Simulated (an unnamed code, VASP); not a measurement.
# Ge (Germanium) in two plane-wave programs, part 3 of 4

Wanted: the spread between two codes on one cell, functional and k mesh. Of the first pair: The structure shown is the start of the unnamed-code relaxation below; VASP solves that cell, so the two are compared at the walk's first step.

VASP 6.6.1 and the unnamed code.

So far: Set-up; the unnamed code: relaxation, r2SCAN; VASP: single point, r2SCAN, start cell, pair 1.

### Step 3. VASP: single point, r2SCAN, start cell, pair 1 (continued)

Level of this step: r2SCAN; plane waves and PAW (Ge_d) (VASP).

Numbers of over 12 decimals in the logs are rounded to 6 here.

From OUTCAR (step 3):

```text
ion  position               nearest neighbor table
   1  0.498  0.498  0.502-   2 2.41   2 2.41   2 2.45   2 2.45
   2  0.752  0.752  0.748-   1 2.41   1 2.41   1 2.45   1 2.45

  LATTYP: Found a body centered orthorhombic cell.
 ALAT       =     3.8515314412
 B/A-ratio  =     1.0424117404
 C/A-ratio  =     1.4880631478

 Subroutine GETGRP returns: Found  8 space group operations
 (whereof  2 operations were pure point group operations)

The static configuration has the point symmetry C_1h.
 The point group associated with its full space group is D_2h.

   k-points           NKPTS =   1728   k-points in BZ     NKDIM =   1728   number of bands    NBANDS=     20

   dimension x,y,z NGX =    28 NGY =   28 NGZ =   28
   dimension x,y,z NGXF=    56 NGYF=   56 NGZF=   56

   ENCUT  =  450.0 eV  33.07 Ry    5.75 a.u.   6.91  6.91  6.66*2*pi/ulx,y,z

   NELECT =      28.0000    total number of electrons

 k-points in reciprocal lattice and weights: Points of the shifted mesh
   0.04166667  0.04166667  0.04166667       0.001
   0.04166667  0.04166667  0.12500000       0.001
   0.04166667  0.04166667  0.20833333       0.001
   0.04166667  0.04166667  0.29166667       0.001
   0.04166667  0.04166667  0.37500000       0.001
   0.04166667  0.04166667  0.45833333       0.001
   0.04166667  0.04166667  0.54166667       0.001
   0.04166667  0.04166667  0.62500000       0.001
   0.04166667  0.04166667  0.70833333       0.001
[...]
0.95833333  0.95833333  0.87500000       0.001
   0.95833333  0.95833333  0.95833333       0.001

 average (electrostatic) potential at core
       1 -79.2530       2 -79.2530

 E-fermi :   5.1597

 k-point     1 :       0.0417    0.0417    0.0417
  band No.  band energies     occupation
    ...
     10     -20.2114      2.00000
     11      -8.4374      2.00000
     12       4.4661      2.00000
     13       4.8899      2.00000
     14       4.9951      2.00000
     15       5.9354      0.00000
     16       7.5197      0.00000
     17       7.9749      0.00000
     18       8.0997      0.00000
     19      12.3019      0.00000
    ...

 k-point     2 :       0.0417    0.0417    0.1250
  band No.  band energies     occupation
    ...
     10     -20.2102      2.00000
     11      -8.3075      2.00000
     12       3.3615      2.00000
     13       4.3898      2.00000
     14       4.8260      2.00000
     15       6.3121      0.00000
     16       7.6566      0.00000
     17       8.0247      0.00000
     18       9.1102      0.00000
     19      12.9566      0.00000
    ...

 k-point     3 :       0.0417    0.0417    0.2083
  band No.  band energies     occupation
    ...
     10     -20.2072      2.00000
     11      -7.9935      2.00000
     12       1.6286      2.00000
     13       3.9439      2.00000
     14       4.4941      2.00000
     15       6.2154      0.00000
     16       8.1559      0.00000
     17       8.5531      0.00000
     18      10.2980      0.00000
     19      13.4202      0.00000
    ...

  Total        0.8538104      0.8538104      0.0989672      0.9113105     -0.0000000      0.0000000
  in kB       30.8703138     30.8703138      3.5782521     32.9492834     -0.0000000      0.0000000
  external PRESSURE =      21.7729599 kB  Pullay stress =       0.0000000 kB

  energy-cutoff  :      450.00
  volume of cell :       44.31
      direct lattice vectors                 reciprocal lattice vectors
    -0.057753000  2.781197000  2.865661000    -0.176121453  0.176121453  0.174479815
     2.781197000 -0.057753000  2.865661000     0.176121453 -0.176121453  0.174479815
     2.723444000  2.723444000  0.000000000     0.183591071  0.183591071 -0.174479815

 POSITION                                       TOTAL-FORCE (eV/Angst)
 -----------------------------------------------------------------------------------
      2.72338      2.72338      2.85458         0.000000      0.000000     -0.108205
      4.08510      4.08510      4.30957        -0.000000     -0.000000      0.108205
 -----------------------------------------------------------------------------------
    total drift:                               -0.000005     -0.000005     -0.000000

  FREE ENERGIE OF THE ION-ELECTRON SYSTEM (eV)
  ---------------------------------------------------
  free  energy   TOTEN  =       -27.7052069261 eV

  energy  without entropy=      -27.7052069261  energy(sigma->0) =      -27.70520693

 total charge
# of ion       s       p       d       tot
------------------------------------------
    1        1.103   1.313  10.027  12.443
    2        1.103   1.313  10.027  12.443
--------------------------------------------------
tot          2.207   2.626  20.053  24.886

[... 3 further parts left out ...]
```

The run ends at a pressure of 2.18 GPa, with forces up to 0.11 eV/Å.

### Step 4. Differences

Known differences besides the potentials themselves: VASP keeps PBE cores, the unnamed code makes them for the functional; the cutoff is 500 eV in the unnamed code and 450 eV in VASP. Total energies have different zeros and are not compared.

Forces (eV/Å; atoms numbered as in POSCAR):

```tsv
atom	unnamed code x, y, z	VASP x, y, z
Ge1	0.000, 0.000, -0.099	0.000, 0.000, -0.108
Ge2	0.000, 0.000, 0.099	0.000, 0.000, 0.108
```

The forces differ by 5.6 meV/Å r.m.s., which is 8.9 % of the r.m.s. force of 0.062 eV/Å (both taken over all components).

### Step 5. The unnamed code: relaxation, r2SCAN

This run makes the geometry at which the two programs are then compared. The cell compared in this pair holds 44.47 Å³, against 44.31 Å³ for the pair before.

The structure compared here is the end of the unnamed-code relaxation.

This is the run of step 2 again, met here at its other cell.

Wall times of the underlying runs (r2SCAN, Ge, 2 atoms, k-mesh 12×12×12), on shared hosts:

| program | run | cutoff | hardware | wall time |
| --- | --- | --- | --- | --- |
| VASP | SCF | 550 eV | 2 MPI ranks of Intel Xeon Platinum 8488C (Sapphire Rapids) | not given |
| VASP | SCF | 450 eV | 2 MPI ranks of Intel Xeon Platinum 8488C (Sapphire Rapids) | not given |
| unnamed code | cell relaxation | 500 eV | 4 threads of Arm Neoverse V1 | 49 s |

[end of part 3 of 4]

[Lines on the potential files, build, host, timing and source positions are cut from VASP's logs without a mark.]

[Logs are printed without paths, hosts, clocks, repeated set-up lines and the standing remarks that a program may print on its own settings, such as how far it seeks lower states.]

[Hosts, paths, dates, database ids (printed as entryN), source tags and the programs' standing remarks are cut or masked in the printed files.]

[VASP runs that did not converge can be left out without a line of their own.]
